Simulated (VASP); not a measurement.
# ZnHg7Te8 (a cell with a defect) in VASP: a series of runs

ZnHg7Te8 (a cell with a defect) is run at these levels: PBEsol+D3(BJ); tasks: single point.

All numbers are computed with VASP 6.6.1; they aren't measurements. Logs are shortened: lines on timing, memory, paths and dates and some standing lists are left out, and cuts for length are marked.

## (1) The cell of the first run

The cell holds a defect, 16 atoms: a = 9.161 Å, b = 9.161 Å, c = 9.161 Å, α = 96.66°, β = 96.66°, γ = 140.19°.

## (2) Single point, PBEsol+D3(BJ)

INCAR reads:

```
ALGO = Normal
EDIFF = 1E-6
ENCUT = 400
GGA = PS
GGA_COMPAT = F
ISIF = 2
ISMEAR = 0
IVDW = 12
LASPH = T
LCHARG = F
LREAL = F
LWAVE = F
NBANDS = 86
NELECT = 145.0
NELM = 120
PREC = Accurate
SIGMA = 0.02
```

KPOINTS reads:

```
k-points
0
Gamma
  2 2 2
```

POSCAR reads:

```
ZnHg7Te8
1.0
   -6.0912060000      6.0912060000      3.1188200000
    6.0912060000     -6.0912060000      3.1188200000
    6.0912060000      6.0912060000     -3.1188200000
Zn Te Hg
1 8 7
Direct
    0.1250000000      0.3750000000      0.2500000000
   -0.0062199760      0.0144761049      0.0206960810
    0.0031079344      0.0082042209      0.4949037135
    0.0269160570      0.5062199760      0.0206960810
   -0.0062199760      0.4730839430      0.4793039190
    0.5133005074      0.0082042209      0.0050962865
    0.4917957791     -0.0133005074      0.4949037135
    0.4917957791      0.4968920656      0.0050962865
    0.4855238951      0.5062199760      0.4793039190
    0.1226344063      0.3773655937      0.7500000000
    0.1226344063      0.8726344063      0.2452688127
    0.1158983540      0.8658983540      0.7500000000
    0.6273655937      0.3773655937      0.2547311873
    0.6341016460      0.3841016460      0.7500000000
    0.6250000000      0.8750000000      0.2500000000
    0.6273655937      0.8726344063      0.7500000000
```

Potentials or basis: VASP PAW PBE potentials, release 64 (Zn, Te, Hg).

On the command line:

```
> cat potpaw_PBE.64/Zn/POTCAR potpaw_PBE.64/Te/POTCAR potpaw_PBE.64/Hg/POTCAR > POTCAR
> mpirun -np 1 vasp_std > vasp.out
```

OUTCAR:

```text
EDIFF = 1E-6
   ENCUT = 400
   GGA = PS
   ISIF = 2
   ISMEAR = 0
   IVDW = 12
   LASPH = T
   LREAL = F
   NELECT = 145.0
   NELM = 120
   PREC = Accurate
 IVDW          = 12

 ion  position               nearest neighbor table
   1  0.125  0.375  0.250-   4 2.91   5 2.91   2 2.91   9 2.91  15 3.12  15 3.12
   2  0.994  0.014  0.021-   1 2.91   8 3.11  11 3.12  16 3.12   8 3.14  12 3.38  15 3.62
   3  0.003  0.008  0.495-  15 3.10   9 3.11   9 3.14  11 3.16  10 3.16  12 3.23
   4  0.027  0.506  0.021-   1 2.91   6 3.11  10 3.12  11 3.12   6 3.14  14 3.38  15 3.62
   5  0.994  0.473  0.479-   1 2.91   7 3.11  10 3.12  13 3.12   7 3.14  12 3.38  15 3.62
   6  0.513  0.008  0.005-  15 3.10   4 3.11   4 3.14  13 3.16  16 3.16  12 3.23
   7  0.492  0.987  0.495-  15 3.10   5 3.11   5 3.14  11 3.16  16 3.16  14 3.23
   8  0.492  0.497  0.005-  15 3.10   2 3.11   2 3.14  13 3.16  10 3.16  14 3.23
   9  0.486  0.506  0.479-   1 2.91   3 3.11  13 3.12  16 3.12   3 3.14  14 3.38  15 3.62
  10  0.123  0.377  0.750-   4 3.12   5 3.12  16 3.12  16 3.12   8 3.16   3 3.16
  11  0.123  0.873  0.245-   2 3.12   4 3.12  13 3.12  13 3.12   3 3.16   7 3.16
  12  0.116  0.866  0.750-  14 3.01   6 3.23   3 3.23  14 3.23   2 3.38   5 3.38
  13  0.627  0.377  0.255-   9 3.12   5 3.12  11 3.12  11 3.12   8 3.16   6 3.16
  14  0.634  0.384  0.750-  12 3.01   8 3.23   7 3.23  12 3.23   9 3.38   4 3.38
  15  0.625  0.875  0.250-   3 3.10   6 3.10   7 3.10   8 3.10   1 3.12   1 3.12   4 3.62   5 3.62
                             2 3.62   9 3.62
  16  0.627  0.873  0.750-   2 3.12   9 3.12  10 3.12  10 3.12   6 3.16   7 3.16

  LATTYP: Found a body centered tetragonal cell.
 ALAT       =    12.1824120000
 C/A-ratio  =     0.5120201156

  Lattice vectors:

 A1 = (  -6.0912060000,   6.0912060000,   3.1188200000)
 A2 = (   6.0912060000,  -6.0912060000,   3.1188200000)
 A3 = (   6.0912060000,   6.0912060000,  -3.1188200000)

Analysis of symmetry for initial positions (statically):
=====================================================================
 Subroutine PRICEL returns:
 Original cell was already a primitive cell.

 Routine SETGRP: Setting up the symmetry group for a
 body centered tetragonal supercell.

 Subroutine GETGRP returns: Found  8 space group operations
 (whereof  2 operations were pure point group operations)
 out of a pool of 16 trial point group operations.

The static configuration has the point symmetry C_1h.
 The point group associated with its full space group is D_2d.

Analysis of symmetry for dynamics (positions and initial velocities):
=====================================================================
 Subroutine PRICEL returns:
 Original cell was already a primitive cell.

 Routine SETGRP: Setting up the symmetry group for a
 body centered tetragonal supercell.

[... 124 lines left out ...]
   NUPDOWN=      -1.0000    fix difference up-down
   EMIN   =  10.00;   EMAX   =-10.00  energy-range for DOS
   EFERMI =   0.00;   METHOD = LEGACY
   ISMEAR =     0;   SIGMA  =   0.02  broadening in eV -4-tet -1-fermi 0-gaus
   EFERMI_NEDOS =   21; number of points for ismear=-14 and -15
   IALGO  =     38    algorithm
   IMIX   =      4    mixing-type and parameters
     AMIX     =   0.40;   BMIX     =  1.00
     AMIX_MAG =   1.60;   BMIX_MAG =  1.00
  volume/ion in A,a.u.               =      28.93       195.22
  Fermi-wavevector in a.u.,A,eV,Ry     =   1.111847  2.101087 16.819587  1.236205
  Thomas-Fermi vector in A             =   2.248415
   LORBIT       =      0    0 simple, 1 ext, 2 COOP (PROOUT), +10 PAW based schemes
   GGA     = PS    functional components
   LHFCALC =     F    Hartree Fock is set to
   AEXX    =    0.0000 exact exchange contribution
   IVDW    =    12    specifies the selected vdW correction
   LEPSILON=     F    determine dielectric tensor
   LRPA    =     F    only Hartree local field effects (RPA)
 non-spin polarized calculation
 Gauss-broadening in eV      SIGMA  =   0.02
  energy-cutoff  :      400.00
  volume of cell :      462.87
 maximum number of plane-waves:      8466
 NGX is ok and might be reduce to    60
   NGX = 29   NGY = 29   NGZ = 29

 number of electron     145.0000009 magnetization

 Free energy of the ion-electron system (eV)
  ---------------------------------------------------
  ext. energy  EPLUGINS =         0.00000000
  ---------------------------------------------------
  free energy    TOTEN  =       -29.44756019 eV

  energy without entropy =      -29.44464961  energy(sigma->0) =      -29.44610490

 E-fermi :   3.8608     XC(G=0):  -9.9484

 val. band max:        3.8606163160   @ k =   0.5000   0.5000   0.0000
 cond. band min:       3.9529995033   @ k =   0.0000   0.0000   0.0000
 fundamental gap:      0.0923831874
 Fermi energy:         3.8607634279

 k-point     1 :       0.0000    0.0000    0.0000
  band No.  band energies     occupation
      1      -8.2191      2.00000
      2      -7.6666      2.00000
      3      -7.6666      2.00000
      4      -7.5186      2.00000
      5      -5.7792      2.00000
      6      -5.7792      2.00000
[... 337 lines left out ...]
     83       7.3549      0.00000
     84       7.4680      0.00000
 [bands above 84 left out]

------------------------ aborting loop because EDIFF is reached ----------------------------------------

 Edisp (eV)   -6.30659

 E8    (eV) :    -4.2660

  FORCE on cell =-STRESS in cart. coord.  units (eV):
  Direction    XX          YY          ZZ          XY          YZ          ZX
  --------------------------------------------------------------------------------------
  -------------------------------------------------------------------------------------
  Total     -16.87636   -16.87636    13.96510     0.00000    -0.00000     0.00000
  in kB     -58.41610   -58.41610    48.33903     0.00000    -0.00000     0.00000
  external pressure =      -22.83 kB  Pullay stress =        0.00 kB

 VOLUME and BASIS-vectors are now :
 -----------------------------------------------------------------------------
  energy-cutoff  :      400.00
  volume of cell :      462.87
      direct lattice vectors                 reciprocal lattice vectors
    -6.091206000  6.091206000  3.118820000     0.000000000  0.082085551  0.160317043
     6.091206000 -6.091206000  3.118820000     0.082085551  0.000000000  0.160317043
     6.091206000  6.091206000 -3.118820000     0.082085551  0.082085551  0.000000000

 POSITION                                       TOTAL-FORCE (eV/Angst)
 -----------------------------------------------------------------------------------
      3.04560      0.00000      0.77970        -0.000000      0.000000     -0.000000
     -5.83908      6.09121      3.08002        -0.008433      0.000000      0.008603
      3.04560      2.98352     -1.50824        -0.000000     -0.001753      0.015199
      3.04560     -2.79347      1.59821        -0.000000     -0.008433     -0.008603
     -0.25213      6.09121      3.08002         0.008433      0.000000      0.008603
     -3.04560      3.10769      1.61058        -0.000000      0.001753      0.015199
[... 8 lines left out ...]
      3.04560      0.00000      3.89853        -0.000000      0.000000     -0.000000
      6.06239      3.07442      2.33912        -0.010999      0.010999     -0.000000
 -----------------------------------------------------------------------------------
    total drift:                                0.000001     -0.000001     -0.000000

  FREE ENERGIE OF THE ION-ELECTRON SYSTEM (eV)
  ---------------------------------------------------
  free  energy   TOTEN  =       -35.7541547158 eV

  energy  without entropy=      -35.7512441355  energy(sigma->0) =      -35.75269943
```

stdout:

```text
POSCAR found type information on POSCAR ZnTeHg
 POSCAR found :  3 types and      16 ions
 scaLAPACK will be used
 -----------------------------------------------------------------------------
|                                                                             |
|                                                                             |
|     You enforced a specific xc type in the INCAR file but a different       |
|     I HOPE YOU KNOW WHAT YOU ARE DOING!                                     |
|                                                                             |
 -----------------------------------------------------------------------------

 LDA part: xc-table for (Slater+PW92), standard interpolation
 POSCAR, INCAR and KPOINTS ok, starting setup
 FFT: planning ... GRIDC
 FFT: planning ... GRID_SOFT
 FFT: planning ... GRID
 WAVECAR not read
 entering main loop
 the old and the new charge density differ
 old charge density:   144.00000 new  145.00000
    0.218E+01
```

It took 5.6 min on 1 thread of Intel Xeon 8259CL, shared host; peak memory 0.55 GiB.

What came out:

```
Free energy                : -35.7542 eV
Largest force              : 0.016 eV/Å
Dispersion energy per atom : -0.394 eV
```

Forces in eV/Å, atoms in the order of the input:
```
Zn   0.000  0.000  0.000
Te  -0.008  0.000  0.009
Te   0.000 -0.002  0.015
Te   0.000 -0.008 -0.009
Te   0.008  0.000  0.009
Te   0.000  0.002  0.015
Te  -0.002  0.000 -0.015
Te   0.002  0.000 -0.015
Te   0.000  0.008 -0.009
Hg   0.011 -0.011  0.000
Hg  -0.011 -0.011  0.000
Hg   0.000  0.000 -0.002
Hg   0.011  0.011  0.000
Hg   0.000  0.000  0.002
Hg   0.000  0.000  0.000
Hg  -0.011  0.011  0.000
```

Levels at points of the mesh, in eV from the Fermi level:
| k point | band 68 | band 69 | band 70 | band 71 | band 72 | band 73 | band 74 | band 75 |
| --- | --- | --- | --- | --- | --- | --- | --- | --- |
| (0.00, 0.00, 0.00) | -0.76 | -0.71 | -0.52 | -0.17 | 0.09 | 0.09 | 0.24 | 1.53 |
| (0.50, 0.00, 0.00) | -0.79 | -0.70 | -0.67 | -0.57 | -0.55 | -0.52 | -0.35 | 0.26 |
| (0.50, 0.50, 0.00) | -0.96 | -0.95 | -0.93 | -0.04 | 0.00 | 1.02 | 1.32 | 1.47 |
| (0.50, 0.50, 0.50) | -0.83 | -0.18 | -0.04 | 0.14 | 0.49 | 0.49 | 0.83 | 1.70 |

Caveat: the k points lie up to 0.57 Å⁻¹ apart, too coarse for converged energies and pressures of a metal; the cell carries a net charge on a neutralising background, which shifts energy and pressure; the cell is charged against a uniform background, so pressure and absolute levels hang on convention; three body term missing; the PAW data sets were made with another functional, which shifts forces and pressure a little; spin-orbit coupling is left out, which moves the levels of the heavy elements; an odd number of electrons without spin polarisation forces a metal; a magnetic or distorted state may lie lower.

## (3) Single point, PBEsol+D3(BJ)

INCAR reads:

```
  ALGO = Normal
  EDIFF = 1E-6
  ENCUT = 400
  GGA = PS
  GGA_COMPAT = False
  ISIF = 2
  ISMEAR = 0
  IVDW = 12
  LASPH = True
  LCHARG = True
  LELF = True
  LREAL = False
  LVHAR = True
  LWAVE = False
  NBANDS = 86
  NELECT = 145.0
  NELM = 120
  PREC = Accurate
  SIGMA = 0.02
```

KPOINTS is that of step 2.

POSCAR reads:

```
ZnHg7Te8
1.0
   -6.0912060000      6.0912060000      3.1188200000
    6.0912060000     -6.0912060000      3.1188200000
    6.0912060000      6.0912060000     -3.1188200000
Zn Te Hg
1 8 7
Direct
    0.1250000000      0.3750000000      0.2500000000
    0.0000000000      0.0000000000      0.0000000000
    0.0000000000      0.0000000000      0.5000000000
    0.0000000000      0.5000000000      0.0000000000
    0.0000000000      0.5000000000      0.5000000000
    0.5000000000      0.0000000000      0.0000000000
    0.5000000000      0.0000000000      0.5000000000
    0.5000000000      0.5000000000      0.0000000000
    0.5000000000      0.5000000000      0.5000000000
    0.1250000000      0.3750000000      0.7500000000
    0.1250000000      0.8750000000      0.2500000000
    0.1250000000      0.8750000000      0.7500000000
    0.6250000000      0.3750000000      0.2500000000
    0.6250000000      0.3750000000      0.7500000000
    0.6250000000      0.8750000000      0.2500000000
    0.6250000000      0.8750000000      0.7500000000
```

Potentials or basis: VASP PAW PBE potentials, release 64 (Zn, Te, Hg).

On the command line:

```
> cat potpaw_PBE.64/Zn/POTCAR potpaw_PBE.64/Te/POTCAR potpaw_PBE.64/Hg/POTCAR > POTCAR
> mpirun -np 1 vasp_std > vasp.out
```

Run time: 4.8 min. Hardware: 1 thread of Intel Xeon 8259CL, shared host; peak memory 0.55 GiB.

Results (log left out):

- Free energy: -35.5860 eV
- Largest force: 0.321 eV/Å
- Dispersion energy per atom: -0.394 eV

Forces on the atoms (eV/Å):
```
Zn   0.000  0.000  0.000
Te   0.320  0.000  0.032
Te   0.000  0.013  0.027
Te   0.000  0.320 -0.032
Te  -0.320  0.000  0.032
Te   0.000 -0.013  0.027
Te   0.013  0.000 -0.027
Te  -0.013  0.000 -0.027
Te   0.000 -0.320 -0.032
Hg   0.003 -0.003  0.000
Hg  -0.003 -0.003  0.000
Hg   0.000  0.000  0.060
Hg   0.003  0.003  0.000
Hg   0.000  0.000 -0.060
Hg   0.000  0.000  0.000
Hg  -0.003  0.003  0.000
```

Levels at points of the mesh, in eV from the Fermi level:
| k point | band 68 | band 69 | band 70 | band 71 | band 72 | band 73 | band 74 | band 75 |
| --- | --- | --- | --- | --- | --- | --- | --- | --- |
| (0.00, 0.00, 0.00) | -0.77 | -0.67 | -0.54 | 0.05 | 0.06 | 0.06 | 0.12 | 1.75 |
| (0.50, 0.00, 0.00) | -0.65 | -0.64 | -0.62 | -0.62 | -0.60 | -0.59 | -0.57 | 0.37 |
| (0.50, 0.50, 0.00) | -0.99 | -0.96 | -0.95 | -0.09 | -0.09 | 1.37 | 1.42 | 1.42 |
| (0.50, 0.50, 0.50) | -0.84 | -0.09 | -0.05 | 0.36 | 0.48 | 0.48 | 0.52 | 1.66 |

Caveat: the k points lie up to 0.57 Å⁻¹ apart, too coarse for converged energies and pressures of a metal; the cell carries a net charge on a neutralising background, which shifts energy and pressure; the cell is charged against a uniform background, so pressure and absolute levels hang on convention; three body term missing; the PAW data sets were made with another functional, which shifts forces and pressure a little; spin-orbit coupling is left out, which moves the levels of the heavy elements; an odd number of electrons without spin polarisation forces a metal; a magnetic or distorted state may lie lower.
